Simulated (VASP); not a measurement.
# VASP on Cd2Ni: levels and jobs varied, part 2 of 5

Aim: see what Cd2Ni gives as the level of theory, the job and the settings change. The cell is invented: other elements were put on sites of a known structure type. It may not be a known or stable phase. Left out of this account: 1 further run (relaxation: it ended without a result to show).

VASP 6.6.1, plane waves and PAW; the level of theory is named at each step.

Still holding for the runs below: The k-mesh is coarse for a metal.

So far, pressure (GPa): step 2 (rough relaxation of the start cell) 0.148.

### 3. Second relaxation

Level of this step: PBE, spin-polarised from a ferromagnetic start (one magnetic atom a cell); plane waves and PAW (Cd, Ni); invented cell (VASP).

The basis stayed that of the start cell while the cell moved. A rerun from the cell reached resets it; the error of the finite cutoff stays. The mesh changes with the cell too.

Input file INCAR:

```
SYSTEM = Cd2Ni
PREC = Normal
ENCUT = 400
EDIFF = 1E-05
NELM = 60
ISMEAR = -1
SIGMA = 0.05
LREAL = .FALSE.
ALGO = Fast
GGA = PE
NBANDS = 24
ISPIN = 2
MAGMOM = 0 0 1
LMAXMIX = 4
LORBIT = 11
LWAVE = .FALSE.
LCHARG = .FALSE.
IBRION = 2
NSW = 40
ISIF = 3
EDIFFG = -0.04
```

Input file POSCAR:

```
Cd2Ni
1.0
    4.6656859012     -0.0000000002      0.0000000000
   -2.3328429559      4.0406025215      0.0000000000
    0.0000000000      0.0000000000      2.8396536287
Cd Ni
2 1
Direct
    0.3333333300      0.6666666700      0.5000000000
    0.6666666700      0.3333333300      0.5000000000
    0.0000000000      0.0000000000      0.0000000000
```

Input file KPOINTS:

```
Automatic mesh
0
Gamma
4 4 6
0 0 0
```

The projector-augmented-wave data sets are Cd and Ni (PBE family, release 64).

Launch:

```
> mpirun -np 1 vasp_std
```

Output:

```text
[... set-up lines as in an earlier step ...]
 entering main loop
       N       E                     dE             d eps       ncg     rms          rms(c)
DAV:   1     0.228378293953E+03    0.22838E+03   -0.14438E+04  1552   0.130E+03
DAV:   2     0.881321660072E+00   -0.22750E+03   -0.21446E+03  1584   0.342E+02
DAV:   3    -0.676845524551E+01   -0.76498E+01   -0.75579E+01  1816   0.789E+01
DAV:   4    -0.681973723152E+01   -0.51282E-01   -0.51276E-01  1832   0.583E+00
DAV:   5    -0.682083542819E+01   -0.10982E-02   -0.10982E-02  1912   0.827E-01    0.899E+00
RMM:   6    -0.730395524827E+01   -0.48312E+00   -0.45220E+00  1536   0.188E+01    0.105E+01
RMM:   7    -0.632647663067E+01    0.97748E+00   -0.16741E+00  1536   0.102E+01    0.533E+00
RMM:   8    -0.628465553252E+01    0.41821E-01   -0.12890E-01  1536   0.310E+00    0.198E+00
RMM:   9    -0.628615906787E+01   -0.15035E-02   -0.22024E-02  1536   0.124E+00    0.807E-01
RMM:  10    -0.628334245648E+01    0.28166E-02   -0.38979E-03  1551   0.622E-01    0.143E-01
RMM:  11    -0.628318899583E+01    0.15346E-03   -0.68190E-04  1534   0.187E-01    0.608E-02
RMM:  12    -0.628320617806E+01   -0.17182E-04   -0.16578E-04  1411   0.109E-01    0.370E-02
RMM:  13    -0.628321043107E+01   -0.42530E-05   -0.39782E-05  1075   0.388E-02
   1 F= -.62832104E+01 E0= -.62737589E+01  d E =-.628321E+01  mag=     0.0179
 curvature:   0.00 expect dE= 0.000E+00 dE for cont linesearch  0.000E+00
 trial: gam= 0.00000 g(F)=  0.271E-43 g(S)=  0.330E-02 ort = 0.000E+00 (trialstep = 0.100E+01)
 search vector abs. value=  0.330E-02
 bond charge predicted
       N       E                     dE             d eps       ncg     rms          rms(c)
DAV:   1    -0.631765320063E+01   -0.34447E-01   -0.74241E-01  1856   0.838E+00    0.145E+00
RMM:   2    -0.635770032891E+01   -0.40047E-01   -0.22479E-01  1536   0.415E+00    0.267E+00
RMM:   3    -0.628859706503E+01    0.69103E-01   -0.10310E-01  1536   0.258E+00    0.583E-01
RMM:   4    -0.628536499237E+01    0.32321E-02   -0.35338E-03  1536   0.526E-01    0.226E-01
RMM:   5    -0.628496412766E+01    0.40086E-03   -0.12689E-03  1536   0.295E-01    0.117E-01
RMM:   6    -0.628489014832E+01    0.73979E-04   -0.38076E-04  1534   0.185E-01    0.444E-02
RMM:   7    -0.628488935797E+01    0.79035E-06   -0.27019E-05  1097   0.379E-02
   2 F= -.62848894E+01 E0= -.62755107E+01  d E =-.167893E-02  mag=     0.0070
 trial-energy change:   -0.001679  1 .order   -0.000780   -0.003296    0.001735
 step:   0.8160(harm=  0.6550)  dis= 0.00000  next Energy=    -6.285043 (dE=-0.183E-02)
 bond charge predicted
       N       E                     dE             d eps       ncg     rms          rms(c)
DAV:   1    -0.628600543384E+01   -0.11153E-02   -0.24959E-02  1888   0.153E+00    0.273E-01
RMM:   2    -0.628746168589E+01   -0.14563E-02   -0.76918E-03  1536   0.763E-01    0.512E-01
RMM:   3    -0.628500398731E+01    0.24577E-02   -0.36485E-03  1532   0.491E-01    0.111E-01
RMM:   4    -0.628488460072E+01    0.11939E-03   -0.12807E-04  1536   0.103E-01    0.442E-02
RMM:   5    -0.628486444711E+01    0.20154E-04   -0.42708E-05  1246   0.531E-02    0.206E-02
RMM:   6    -0.628486208454E+01    0.23626E-05   -0.11149E-05   930   0.326E-02
   3 F= -.62848621E+01 E0= -.62754591E+01  d E =-.165165E-02  mag=     0.0037
 curvature:  -0.26 expect dE=-0.478E-04 dE for cont linesearch -0.402E-04
 trial: gam=-0.16151 g(F)=  0.104E-43 g(S)=  0.187E-03 ort = 0.719E-03 (trialstep = 0.963E+00)
 search vector abs. value=  0.403E-04
 reached required accuracy - stopping structural energy minimisation
```

Wall time 39 s (1 MPI rank of AMD EPYC 7R43, shared host); peak memory 0.11 GiB.

OUTCAR, selected parts (step 3):

```text
  LATTYP: Found a hexagonal cell.
 ALAT       =     4.6656859012
 C/A-ratio  =     0.6086251173

The static configuration has the point symmetry D_6h.

 Found     16 irreducible k-points:

   k-points           NKPTS =     16   k-points in BZ     NKDIM =     16   number of bands    NBANDS=     24

   dimension x,y,z NGX =    24 NGY =   24 NGZ =   14
   dimension x,y,z NGXF=    48 NGYF=   48 NGZF=   28

   ENCUT  =  400.0 eV  29.40 Ry    5.42 a.u.   7.61  7.61  4.63*2*pi/ulx,y,z

   NELECT =      34.0000    total number of electrons

 E-fermi :   4.0284

 spin component 1
 k-point     1 :       0.0000    0.0000    0.0000
  band No.  band energies     occupation
    ...
     12       2.2697      1.00000
     13       2.2697      1.00000
     14       2.3212      1.00000
     15       3.4528      0.99999
     16       3.4528      0.99999
     17       6.4982      0.00000
     18       6.6595      0.00000
     19       6.6595      0.00000
     20       6.7543      0.00000
     21       6.7543      0.00000
    ...

 k-point     2 :       0.2500    0.0000    0.0000
  band No.  band energies     occupation
    ...
     13       2.3047      1.00000
     14       2.3355      1.00000
     15       3.4308      0.99999
     16       3.4563      0.99999
     17       3.4694      0.99999
     18       4.2193      0.02151
     19       5.9024      0.00000
     20       9.5858      0.00000
     21      10.0832      0.00000
     22      12.0650      0.00000
    ...

 k-point     3 :       0.5000    0.0000    0.0000
  band No.  band energies     occupation
    ...
     14       2.6239      1.00000
     15       2.9165      1.00000
     16       2.9900      1.00000
     17       3.4138      1.00000
     18       3.4598      0.99999
     19       5.7231      0.00000
     20      13.8168      0.00000
     21      13.9895      0.00000
     22      14.0647      0.00000
     23      14.3456      0.00000
    ...

 k-point     4 :       0.2500    0.2500    0.0000
  band No.  band energies     occupation
    ...
     14       2.5448      1.00000
     15       2.9722      1.00000
     16       3.2096      1.00000
     17       3.4252      0.99999
     18       3.4501      0.99999
     19       8.7387      0.00000
     20       8.8490      0.00000
     21      13.5607      0.00000
     22      15.3166      0.00000
     23      15.4431      0.00000
    ...

  Total       -0.0761080     -0.0761080      0.0038786      0.0000000     -0.0000000     -0.0000000
  in kB       -2.2892693     -2.2892693      0.1166649      0.0000000     -0.0000000     -0.0000000
  external PRESSURE =      -1.4872913 kB  Pullay stress =       0.0000000 kB

  energy-cutoff  :      400.00
  volume of cell :       53.27
      direct lattice vectors                 reciprocal lattice vectors
     4.648012264 -0.000000000  0.000000000     0.215145732  0.124214446  0.000000000
    -2.324006137  4.025296703 -0.000000000     0.000000000  0.248428892 -0.000000000
    -0.000000000  0.000000000  2.846943014    -0.000000000 -0.000000000  0.351253957

 POSITION                                       TOTAL-FORCE (eV/Angst)
 -----------------------------------------------------------------------------------
     -0.00000      2.68353      1.42347         0.000000      0.000000      0.000000
      2.32401      1.34177      1.42347        -0.000000     -0.000000     -0.000000
      0.00000      0.00000      0.00000         0.000000      0.000000     -0.000000
 -----------------------------------------------------------------------------------
    total drift:                                0.000000     -0.000000     -0.000000

  FREE ENERGIE OF THE ION-ELECTRON SYSTEM (eV)
  ---------------------------------------------------
  free  energy   TOTEN  =        -6.2848620845 eV

  energy  without entropy=       -6.2660560760  energy(sigma->0) =       -6.27545908

 total charge
# of ion       s       p       d       tot
------------------------------------------
    1        0.527   0.377   9.486  10.389
    2        0.527   0.377   9.486  10.389
    3        0.335   0.246   8.382   8.962
--------------------------------------------------
tot          1.388   0.999  27.353  29.740

 magnetization (x)
# of ion       s       p       d       tot
------------------------------------------
    1        0.000   0.000  -0.000   0.000
    2        0.000   0.000  -0.000   0.000
    3       -0.000   0.000   0.004   0.004
--------------------------------------------------
tot          0.000   0.000   0.004   0.004

[... 2 parts as in an earlier step ...]

[... 11 further parts left out ...]
```

CONTCAR:

```
Cd2Ni
   1.00000000000000
     4.6480122640153771   -0.0000000001753025    0.0000000000000000
    -2.3240061372668799    4.0252967026530211   -0.0000000000000000
    -0.0000000000000000    0.0000000000000000    2.8469430142698600
  Cd              Ni
     2     1
Direct
     0.3333333300000021    0.6666666699999979    0.5000000000000000
     0.6666666699999979    0.3333333300000021    0.5000000000000000
     0.0000000000000000    0.0000000000000000    0.0000000000000000
```

The steps of the relaxation:

| step | energy less that of the first step (eV) | largest force (eV/Å) | pressure (GPa) | volume (Å³) |
| --- | --- | --- | --- | --- |
| 1 | 0.0000 | 0.0000 | -0.38 | 53.53 |
| 2 | -0.0017 | 0.0000 | 0.80 | 53.20 |
| 3 | -0.0017 | 0.0000 | -0.15 | 53.27 |

| conventional cell, symmetrised | before | after | change |
| --- | --- | --- | --- |
| a (Å) | 4.666 | 4.648 | -0.4 % |
| b (Å) | 4.666 | 4.648 | -0.4 % |
| c (Å) | 2.840 | 2.847 | +0.3 % |
| volume (Å³/atom) | 17.84 | 17.76 | -0.5 % |

Final coordinates:

```xyz
3
Lattice="4.6480 0.0000 0.0000 -2.3240 4.0253 0.0000 0.0000 0.0000 2.8469" Properties=species:S:1:pos:R:3 pbc="T T T"
Cd    0.0000    2.6835    1.4235
Cd    2.3240    1.3418    1.4235
Ni    0.0000    0.0000    0.0000
```

Numbers from this step:

| Quantity | Value |
| --- | --- |
| irreducible k-points | 16 |
| free energy (TOTEN) | -6.285 eV |
| energy at zero smearing | -6.275 eV |
| Fermi energy | 4.028 eV |
| pressure | -0.1487 GPa |
| moment of the cell, from the last line of the log | 0 μB |
| SCF cycles over all ionic steps | 26 |

It ends with forces that vanish by symmetry and a pressure of -0.15 GPa.

### 4. Reference run

A single point gives energy, forces and stress at these settings.

Input file INCAR:

```
SYSTEM = Cd2Ni
PREC = Accurate
ENCUT = 400
EDIFF = 1E-06
NELM = 100
ISMEAR = -1
SIGMA = 0.05
LREAL = .FALSE.
ALGO = Normal
GGA = PE
NBANDS = 24
ISPIN = 2
MAGMOM = 0 0 1
LMAXMIX = 4
LORBIT = 11
LWAVE = .FALSE.
LCHARG = .FALSE.
ISIF = 2
```

Input file POSCAR:

```
Cd2Ni
1.0
    4.6480122640     -0.0000000002      0.0000000000
   -2.3240061373      4.0252967027      0.0000000000
    0.0000000000      0.0000000000      2.8469430143
Cd Ni
2 1
Direct
    0.3333333300      0.6666666700      0.5000000000
    0.6666666700      0.3333333300      0.5000000000
    0.0000000000      0.0000000000      0.0000000000
```

Input file KPOINTS:

```
Automatic mesh
0
Gamma
6 6 8
0 0 0
```

Launch:

```
> mpirun -np 1 vasp_std
```

Output:

```text
[... set-up lines as in an earlier step ...]
 entering main loop
       N       E                     dE             d eps       ncg     rms          rms(c)
DAV:   1     0.225996553525E+03    0.22600E+03   -0.14327E+04  3400   0.129E+03
DAV:   2     0.596934532197E+00   -0.22540E+03   -0.21319E+03  3432   0.340E+02
DAV:   3    -0.676923429186E+01   -0.73662E+01   -0.72861E+01  4040   0.776E+01
DAV:   4    -0.682061902317E+01   -0.51385E-01   -0.51378E-01  3904   0.577E+00
DAV:   5    -0.682176867597E+01   -0.11497E-02   -0.11496E-02  4264   0.826E-01    0.915E+00
DAV:   6    -0.730842212733E+01   -0.48665E+00   -0.45467E+00  3432   0.287E+01    0.996E+00
DAV:   7    -0.634826680250E+01    0.96016E+00   -0.22555E+00  4312   0.226E+01    0.561E+00
DAV:   8    -0.630608076711E+01    0.42186E-01   -0.14709E-01  3848   0.371E+00    0.219E+00
DAV:   9    -0.630140561049E+01    0.46752E-02   -0.20793E-02  3872   0.179E+00    0.595E-01
DAV:  10    -0.630095606402E+01    0.44955E-03   -0.47152E-04  4144   0.217E-01    0.108E-01
DAV:  11    -0.630102095998E+01   -0.64896E-04   -0.16286E-04  3944   0.137E-01    0.619E-02
DAV:  12    -0.630102563598E+01   -0.46760E-05   -0.26064E-05  4128   0.638E-02    0.187E-02
DAV:  13    -0.630102568966E+01   -0.53683E-07   -0.21798E-06  2896   0.117E-02
   1 F= -.63010257E+01 E0= -.62935748E+01  d E =-.149018E-01  mag=    -0.0006
```

Wall time 90 s (1 MPI rank); peak memory 0.15 GiB.

Parts of OUTCAR (step 4):

```text
  LATTYP: Found a hexagonal cell.
 ALAT       =     4.6480122640
 C/A-ratio  =     0.6125076382

The static configuration has the point symmetry D_6h.

 Found     35 irreducible k-points:

   k-points           NKPTS =     35   k-points in BZ     NKDIM =     35   number of bands    NBANDS=     24

   dimension x,y,z NGX =    30 NGY =   30 NGZ =   20
   dimension x,y,z NGXF=    60 NGYF=   60 NGZF=   40

   ENCUT  =  400.0 eV  29.40 Ry    5.42 a.u.   7.58  7.58  4.64*2*pi/ulx,y,z

   NELECT =      34.0000    total number of electrons

 E-fermi :   4.0092

 spin component 1
 k-point     1 :       0.0000    0.0000    0.0000
  band No.  band energies     occupation
    ...
     12       2.2773      1.00000
     13       2.2773      1.00000
     14       2.3364      1.00000
     15       3.4679      0.99998
     16       3.4679      0.99998
     17       6.4964      0.00000
     18       6.6633      0.00000
     19       6.6633      0.00000
     20       6.7533      0.00000
     21       6.7533      0.00000
    ...

 k-point     2 :       0.1667    0.0000    0.0000
  band No.  band energies     occupation
    ...
     12       1.7626      1.00000
     13       2.3020      1.00000
     14       2.3292      1.00000
     15       3.4562      0.99998
     16       3.4696      0.99998
     17       4.1798      0.03188
     18       4.9368      0.00000
     19       6.0893      0.00000
     20       8.5043      0.00000
     21       8.8717      0.00000
    ...

 k-point     3 :       0.3333    0.0000    0.0000
  band No.  band energies     occupation
    ...
     14       2.4144      1.00000
     15       3.1292      1.00000
     16       3.4366      0.99999
     17       3.4732      0.99998
     18       3.6401      0.99938
     19       5.7977      0.00000
     20      10.8592      0.00000
     21      11.3773      0.00000
     22      13.9109      0.00000
     23      15.6398      0.00000
    ...

 k-point     4 :       0.5000   -0.0000    0.0000
  band No.  band energies     occupation
    ...
     14       2.6234      1.00000
     15       2.9279      1.00000
     16       3.0008      1.00000
     17       3.4287      0.99999
     18       3.4748      0.99998
     19       5.7268      0.00000
     20      13.8176      0.00000
     21      13.9887      0.00000
     22      14.0653      0.00000
     23      14.3451      0.00000
    ...

  Total       -0.0911355     -0.0911355     -0.2036172      0.0000000      0.0000000     -0.0000000
  in kB       -2.7412858     -2.7412858     -6.1246479      0.0000000      0.0000000     -0.0000000
  external PRESSURE =      -3.8690732 kB  Pullay stress =       0.0000000 kB

  energy-cutoff  :      400.00
  volume of cell :       53.27
      direct lattice vectors                 reciprocal lattice vectors
     4.648012264 -0.000000000  0.000000000     0.215145732  0.124214446  0.000000000
    -2.324006137  4.025296703  0.000000000     0.000000000  0.248428892  0.000000000
     0.000000000  0.000000000  2.846943014     0.000000000  0.000000000  0.351253957

 POSITION                                       TOTAL-FORCE (eV/Angst)
 -----------------------------------------------------------------------------------
     -0.00000      2.68353      1.42347        -0.000000      0.000000      0.000000
      2.32401      1.34177      1.42347         0.000000      0.000000      0.000000
      0.00000      0.00000      0.00000        -0.000000      0.000000      0.000000
 -----------------------------------------------------------------------------------
    total drift:                               -0.000000      0.000000      0.000000

  FREE ENERGIE OF THE ION-ELECTRON SYSTEM (eV)
  ---------------------------------------------------
  free  energy   TOTEN  =        -6.3010256897 eV

  energy  without entropy=       -6.2861238545  energy(sigma->0) =       -6.29357477

 total charge
# of ion       s       p       d       tot
------------------------------------------
    1        0.525   0.379   9.484  10.388
    2        0.525   0.379   9.484  10.388
    3        0.327   0.247   8.388   8.962
--------------------------------------------------
tot          1.376   1.005  27.356  29.737

 magnetization (x)
# of ion       s       p       d       tot
------------------------------------------
    1       -0.000   0.000   0.000   0.000
    2       -0.000   0.000   0.000   0.000
    3        0.000  -0.000  -0.002  -0.002
--------------------------------------------------
tot         -0.000   0.000  -0.002  -0.002

[... 1 part as in an earlier step ...]

[... 11 further parts left out ...]
```

This step gave:

```
SCF cycles              : 13
irreducible k-points    : 35
free energy (TOTEN)     : -6.301 eV
energy at zero smearing : -6.294 eV
Fermi energy            : 4.009 eV
pressure                : -0.3869 GPa
```

At these settings, which differ from those of the relaxation, the cell is under a tension of 0.4 GPa.

[end of part 2 of 5]

[Lines on the potential files, build, host, timing and source positions are cut from VASP's logs without a mark.]

[Logs are printed without paths, hosts, clocks, repeated set-up lines and the standing remarks that a program may print on its own settings, such as how far it seeks lower states.]

[Hosts, paths, dates, database ids (printed as entryN), source tags and the programs' standing remarks are cut or masked in the printed files.]

[A measured line is paired with the nearest computed mode of its activity, which favours agreement.]

[In band tables of VASP the shares of atoms and orbitals are scaled to a sum of 1 inside the atoms' spheres.]
